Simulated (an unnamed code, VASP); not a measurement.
# BiTe in two plane-wave programs, part 2 of 2

One calculation is typed for both programs; each brings its own data sets. How far apart do they land? The cell is taken from a series of runs on this material, whose earlier steps may have relaxed, scaled, displaced or heated it; both programs get it as it stands.

VASP 6.6.1 and the unnamed code.

So far: Starting point; VASP: zone-centre phonons, PBEsol.

### Step 3. The unnamed code: zone-centre phonons, PBEsol

Level of this step: the unnamed code beside VASP: Kohn-Sham DFT, plane waves, PBEsol (unnamed code).

The unnamed code runs on its PAW soft_1 files.

The same cell, functional, mesh and smearing now go to the unnamed code, which takes its cutoff from its data sets.

Contents of input.yaml:

```yaml
crystal:
  lattice:
    - [0.0, 3.2288467395, 3.2288467395]
    - [3.2288467395, 0.0, 3.2288467395]
    - [3.2288467395, 3.2288467395, 0.0]
  atoms:
    - { symbol: Bi, position: [0.0, 0.0, 0.0] }
    - { symbol: Te, position: [0.5, 0.5, 0.5] }
kpoints:
  mp_grid: { grid: [12, 12, 12] }
hamiltonian:
  xc: pbesol
  pseudopotentials: { kind: paw, paw: { folder: soft_1 }, xc_functional: pbe }
scf:
  occupations: { method: methfessel_paxton, width: 0.2 }
output:
  eigenvalues: true
phonons:
  method: dfpt
  qmesh: [4, 4, 4]
  temperatures: { t_max: 1000, t_step: 50 }
  qpath:
    path:
      - [[0.0, 0.0, 0.0], [0.5, 0.0, 0.5], [0.625, 0.25, 0.625]]
      - [[0.375, 0.375, 0.75], [0.0, 0.0, 0.0], [0.5, 0.5, 0.5], [0.5, 0.25, 0.75], [0.5, 0.0, 0.5]]
    npoints: 10
```

Run with:

```sh
$ dft run input.yaml --threads 4 --pin off --max-ram 10240MiB --backend cpu --events-out ev --progress --plain --runs-dir out
```

Numbers of over 12 decimals in the logs are rounded to 6 here.

Output:

```text
Engine: dft, aarch64-unknown-linux-gnu
Pseudopotentials: kind: paw
Pseudopotential: Bi, paw, valence charge 15, recommended cutoff 420 eV (normal), soft_1/Bi.paw
Pseudopotential: Te, paw, valence charge 16, recommended cutoff 420 eV (normal), soft_1/Te.paw
Functional definition: PBEsol
  exchange = pbesol_x
  correlation = pbesol_c
Crystal: 2 atoms, lattice volume = 67.324 Å³
Basis set: ecut = 420 eV, 1363 PW (Γ), exchange–correlation on 64×64×64 points (8 copies of the dense FFT grid, shifted against one another)
Bands: 20, of which v1, the nominal top of the filled ones, is band 16 counted from 1 (15 counted from 0)
Symmetry: 48 space group operations
k-points: 72 of 1728
Non-local potential: Bi, projectors of the file, l = 0: 2, l = 1: 2, l = 2: 2, l = 3: 1
Non-local potential: Te, projectors of the file, l = 0: 2, l = 1: 2, l = 2: 2, l = 3: 1
PAW form: soft (Blöchl's): semilocal exchange-correlation on the pseudo side does not see the compensation charge
PAW frozen core: Bi, regenerated for the run's functional, and the local potential with it (the file was generated under x = pbe(κ = 0.804, μ = 0.219515), c = pbe(β = 0.066725))
PAW frozen core: Te, regenerated for the run's functional, and the local potential with it (the file was generated under x = pbe(κ = 0.804, μ = 0.219515), c = pbe(β = 0.066725))
PAW one-centre angular grid: Bi, 590 points (default); XC on 64 Gauss nodes
PAW one-centre angular grid: Te, 590 points (default); XC on 64 Gauss nodes
Initial density: superposition of atomic densities (chi_scale 0.1, normalization cell, long waves kept (reshape's long-wave potential 0.00 eV rms))
Initial wavefunctions: pseudopotential atomic-orbital guess
Functional: x = pbesol(κ = 0.804, μ = 0.123457), c = pbesol(β = 0.046)
SCF iter   1: F=—  HF=-19146.226783 eV  |F-HF|=—  |Δ(HF+E_count)|=         —  Δρ=9.32e-3  dr2=5.81e-2  ethr=3.10e-3  ⟨swp⟩=6.9  Hψ=7641  notcnv=0
preconditioner: auto → Kerker (q_TF=auto, 2.397 Å⁻¹)  [metal: Δε(μ)=0.052 eV  Ē_g=9.476 eV  σ=0.200 eV  W_gap=0.21  n_scr=14 (ndim 8)  ℏωp=15.0 eV  f_vac=0.001  D(μ)=1.30/eV (n_scr^D=8)]
SCF iter   2: F=—  HF=-19146.220589 eV  |F-HF|=—  |Δ(HF+E_count)|=   6.19e-3  S|Δr|=    0.00e0  Δρ=6.13e-3  dr2=2.64e-2  ethr=1.87e-4  ⟨swp⟩=1.1  Hψ=2035  notcnv=0
SCF iter   3: F=—  HF=-19146.217342 eV  |F-HF|=—  |Δ(HF+E_count)|=   3.25e-3  S|Δr|=    0.00e0  Δρ=7.47e-4  dr2=3.04e-4  ethr=8.52e-5  ⟨swp⟩=2.9  Hψ=2575  notcnv=0
SCF iter   4: F=—  HF=-19146.217421 eV  |F-HF|=—  |Δ(HF+E_count)|=   7.98e-5  S|Δr|=    0.00e0  Δρ=2.69e-4  dr2=5.91e-5  ethr=9.81e-7  ⟨swp⟩=2.2  Hψ=2226  notcnv=0
SCF iter   5: F=—  HF=-19146.217455 eV  |F-HF|=—  |Δ(HF+E_count)|=   3.31e-5  S|Δr|=    0.00e0  Δρ=1.12e-4  dr2=1.51e-5  ethr=1.91e-7  ⟨swp⟩=2.3  Hψ=2069  notcnv=0
SCF iter   6: F=—  HF=-19146.217471 eV  |F-HF|=—  |Δ(HF+E_count)|=   1.69e-5  S|Δr|=    0.00e0  Δρ=3.15e-5  dr2=1.24e-6  ethr=4.88e-8  ⟨swp⟩=2.0  Hψ=1673  notcnv=0
SCF iter   7: F=—  HF=-19146.217461 eV  |F-HF|=—  |Δ(HF+E_count)|=   1.03e-5  S|Δr|=    0.00e0  Δρ=4.92e-6  dr2=2.14e-8  ethr=4.00e-9  ⟨swp⟩=2.0  Hψ=1835  notcnv=0
SCF iter   8: F=—  HF=-19146.217461 eV  |F-HF|=—  |Δ(HF+E_count)|=   1.36e-8  S|Δr|=    0.00e0  Δρ=1.41e-6  dr2=1.22e-9  ethr=6.91e-11  ⟨swp⟩=2.2  Hψ=2265  notcnv=0
SCF iter   9: F=—  HF=-19146.217461 eV  |F-HF|=—  |Δ(HF+E_count)|=  4.66e-10  S|Δr|=    0.00e0  Δρ=2.51e-7  dr2=3.12e-11  ethr=3.93e-12  ⟨swp⟩=2.1  Hψ=2236  notcnv=0
SCF iter  10: F=-19146.217461 eV  HF=-19146.217461 eV  |F-HF|=1.09e-11  |Δ(HF+E_count)|=  3.64e-12  S|Δr|=    0.00e0  Δρ=6.19e-8  dr2=2.63e-12  ethr=1.00e-12  ⟨swp⟩=8.8  Hψ=8024  notcnv=0
SCF 1 converged in 10 iterations: F = -19146.217461 eV  dr2 = 2.63e-12
  greatest PAW one-centre occupation: 0.998 electrons in one spin orbital (limit 2), on the Te atom at site 1 (counted from 0), in its partial waves of l = 2
phonons: the bands overlap, so this run is a metal and interpolates without the dipole-dipole term. If the crystal is really an insulator or semiconductor, its LO-TO splitting is missing
NSCF: frozen V_eff on 72 k-points
WARN: eigensolver did not converge in 21 slots of this pass, the one above among them; of largest residual over every band (k=42): 1 band(s) unlocked (lowest unlocked band 19, counted from 0; max residual 5.53e-4 eV among the unlocked bands, 5.53e-4 eV over every band); of lowest unlocked band (k=11): band 19
NSCF: frozen V_eff on 163 k-points
DFPT response loops at q = (0, 0, 0) (fractional): preconditioner auto → Kerker (q_TF=auto, 2.397 Å⁻¹) (partly filled bands, converged f_vac=0.008); β = 1.00, the filter's whole step (`scf.mixing.beta` (0.50) is not read by the response loops under this deck's `scf.mixing.preconditioner`; to damp them name `kerker` or `kerker_dos`, under which they read `scf.mixing.beta`, and type it under 1.00, their step now; both keys bind the ground state too); Broyden in place of MSR1
NSCF: frozen V_eff on 1872 k-points
DFPT response loops at q = (0, 0, 0.25) (fractional): mixed as the last ones told, above
NSCF: frozen V_eff on 952 k-points
DFPT response loops at q = (0, 0, -0.5) (fractional): mixed as the last ones told, above
NSCF: frozen V_eff on 1020 k-points
DFPT response loops at q = (0, 0.25, 0.25) (fractional): mixed as the last ones told, above
NSCF: frozen V_eff on 3456 k-points
DFPT response loops at q = (0, 0.25, -0.5) (fractional): mixed as the last ones told, above
NSCF: frozen V_eff on 1872 k-points
DFPT response loops at q = (0, 0.25, -0.25) (fractional): mixed as the last ones told, above
NSCF: frozen V_eff on 560 k-points
DFPT response loops at q = (0, -0.5, -0.5) (fractional): mixed as the last ones told, above
NSCF: frozen V_eff on 1020 k-points
DFPT response loops at q = (0.25, -0.5, -0.25) (fractional): mixed as the last ones told, above
SCF converged after 10 iterations
Stability not checked: this state was not tested for a lower state beside it, because cold or Methfessel-Paxton smearing, or corrected tetrahedra, fill the levels in a way that the test cannot read (fill_not_monotonic; see scf.lower_state_search)
Free energy (F): -19146.217461 eV
Harris-Foulkes:  -19146.217461 eV  (|F-HF|=1.09e-11)
Internal energy: -19146.219684 eV  (E = F + TS)
E sigma→0 (E₀):  -19146.218017 eV
Entropy (-TS):   0.002223 eV (1.111 meV/atom)
Fermi energy:    9.734623 eV
--- Per-component energies (eV) ---
  E_band       = -364.907727
  E_kinetic    = 424.951157
  E_local      = -2922.760052  (includes V_loc(G=0)·N_el)
  E_nonlocal   = 477.931147
  E_hartree    = 1288.074171
  E_xc         = -272.223282
  E_vxc        = -233.063644  (∫ρ·V_xc dr)
  E_paw        = -15100.715954  (= ΣΔE_a)
  E_vpaw       = -688.114898  (= ΣTr[D̂ρ^β])
  E_aug_tail   = 0.000296  (compensation charges beyond the density's cutoff)
  E_ewald      = -3041.941773
  E_core_change = 0.464606  (= ΣΔE_core)
  E_smearing   = 0.002223  (= −TS)
  E_closure    = 0.000000  (closes the sum)
  Σ components = -19146.217461   (vs F -19146.217461, Δ=0.00e0)
--- Band table (eV; the first three rows and the last of 72) ---
  k-point 0: bands = [... 12 lower, 7.2063, 7.2063, 7.2063, 11.9173, 11.9173, 11.9173, 14.4028, 14.4028]
  k-point 1: bands = [... 12 lower, 7.2262, 7.2262, 7.2717, 11.5948, 11.6608, 11.6608, 14.2815, 14.5303]
  k-point 2: bands = [... 12 lower, 7.2889, 7.2889, 7.4329, 10.9169, 11.0729, 11.0729, 14.2387, 14.8998]
  k-point 71: bands = [... 12 lower, 4.7402, 4.7402, 8.1814, 9.4898, 13.6995, 13.6995, 14.8755, 14.8755]
--- Phonons (Γ-DFPT): 2 representative perturbations + reference (Σ response iterations 6) ---
  ASR residual: 4.561e-5 → 0.000e0 eV/Å²; symmetrization residual: 4.635e-5 eV/Å²
  ASR residual per site (eV/Å²): 2.67e-6 4.56e-5
  Γ frequencies (cm⁻¹): 0.00 0.00 0.00 89.25 89.25 89.25
--- Phonons (arbitrary-q DFPT): 8 irreducible q on the 4×4×4 mesh ---
  q = [0.0000, 0.0000, 0.0000] (star 1, of the zone-centre solve; hermiticity 3.99e-5, symmetrization 3.55e-11): -0.00 -0.00 0.00 89.25 89.25 89.25
  q = [0.0000, 0.0000, 0.2500] (star 8, 2 solved perturbations on 936 of 1728 k-point pairs; hermiticity 6.66e-5, symmetrization 1.07e-11): 40.52 40.52 51.12 64.29 64.29 96.02
  q = [0.0000, 0.0000, -0.5000] (star 4, 2 solved perturbations on 476 of 1728 k-point pairs; hermiticity 4.26e-9, symmetrization 2.96e-9): 62.42 62.42 85.16 88.26 88.26 105.74
  q = [0.0000, 0.2500, 0.2500] (star 6, 4 solved perturbations in 1608 linear systems a pass and spin channel, the states on 510 of 1728 k-point pairs; hermiticity 4.96e-5, symmetrization 1.18e-12): 13.80 13.80 68.41 79.20 79.20 94.88
  q = [0.0000, 0.2500, -0.5000] (star 24, 4 solved perturbations in 5328 linear systems a pass and spin channel, the states on 1728 of 1728 k-point pairs; hermiticity 5.20e-5, symmetrization 4.29e-9): 46.36 48.73 58.56 68.62 71.76 86.73
  q = [0.0000, 0.2500, -0.2500] (star 12, 4 solved perturbations in 2892 linear systems a pass and spin channel, the states on 936 of 1728 k-point pairs; hermiticity 6.56e-5, symmetrization 3.31e-12): 11.31 60.11 61.09 77.61 86.35 98.10
  q = [0.0000, -0.5000, -0.5000] (star 3, 4 solved perturbations in 886 linear systems a pass and spin channel, the states on 280 of 1728 k-point pairs; hermiticity 3.65e-5, symmetrization 4.77e-10): -27.43 -27.43 30.89 54.11 54.11 59.49
  q = [0.2500, -0.5000, -0.2500] (star 6, 4 solved perturbations in 1544 linear systems a pass and spin channel, the states on 510 of 1728 k-point pairs; hermiticity 1.44e-5, symmetrization 1.01e-9): 25.33 25.33 59.67 59.67 71.33 90.93
  sum rule: each row above includes the acoustic sum rule's correction from the zone centre's row sums; it moved no ω² by more than (0.31 cm⁻¹)²
  mesh force constants: q→R imaginary residual 1.83e-18; ASR residual 4.561e-5 → 0.000e0 eV/Å²; symmetrization residual 2.220e-15 eV/Å²
  interpolated dispersion: 62 rows × 6 modes
  density of states and harmonic sums: on the 20×20×20 q-mesh, interpolated from the force constants of a 4×4×4 supercell (no non-analytic term)
  largest difference from the sums on the solved wave vectors: F 1.19e-2 eV, S 1.61e-5 and C_V 4.24e-6 eV/K
  zero-point energy: 0.022978 eV/cell   skipped modes (ω ≤ 0): 42, of them read as no rigid motion or as one in doubt: 39 (9.225e-2 modes/cell left out, lowest -27.43 cm⁻¹)   left out of the sums: 1.54e-2 of the cell's modes: C_V's classical limit lies that fraction below 3 k_B per atom; for a crystal, a wire or a layer, F and S can be off by more, and a phonons.interpolated_qmesh denser along its periods is the remedy for the sampling
```

The job ended after 8.4 min (4 threads of Arm Neoverse V1, shared host; peak memory 4.9 GiB).

### Step 4. Comparison

Known differences besides the potentials themselves: VASP's run holds the zone centre alone; the data sets hold 31 valence electrons in the unnamed code (on its PAW soft_1 files) and 21 in VASP; the cutoff is 420 eV in the unnamed code and 500 eV in VASP; the unnamed code makes its cores anew for this functional, VASP keeps those of its PBE data sets. Total energies have different zeros and are not compared.

The two programs side by side:

```csv
quantity,unnamed code,VASP,difference
optical mode 1 to 3 (cm⁻¹),89.2,89.8,-0.60 %
```

Modes are paired by rising frequency, not by their patterns, so a pair may set unlike modes beside each other; they are those without the splitting of longitudinal modes.

### Step 5. Results

```yaml
r_m_s_difference_of_the_optical_zone_centre_modes_each_program_s_sorted_by_frequency_zone_centre_phonons_pbesol: 0.54 cm⁻¹
difference_in_optical_mode_1_to_3_zone_centre_phonons_pbesol: -0.6 %
```

**Reading.** The r.m.s. difference of the optical zone-centre modes, each program's sorted by frequency is 0.54 cm⁻¹ (zone-centre phonons, PBEsol). The data sets hold unlike numbers of valence electrons (31 in the unnamed code and 21 in VASP), so part of the differences may come from the potentials. Among the rows given in per cent, the largest difference of the zone-centre phonons, PBEsol pair is in optical mode 1 to 3, -0.6 %. Such differences can come from data sets, numerical settings and the points named under the comparisons, not from the functional's error against experiment.

[Lines on the potential files, build, host, timing and source positions are cut from VASP's logs without a mark.]

[Logs are printed without paths, hosts, clocks, repeated set-up lines and the standing remarks that a program may print on its own settings, such as how far it seeks lower states.]

[Hosts, paths, dates, database ids (printed as entryN), source tags and the programs' standing remarks are cut or masked in the printed files.]

[VASP runs that did not converge can be left out without a line of their own.]
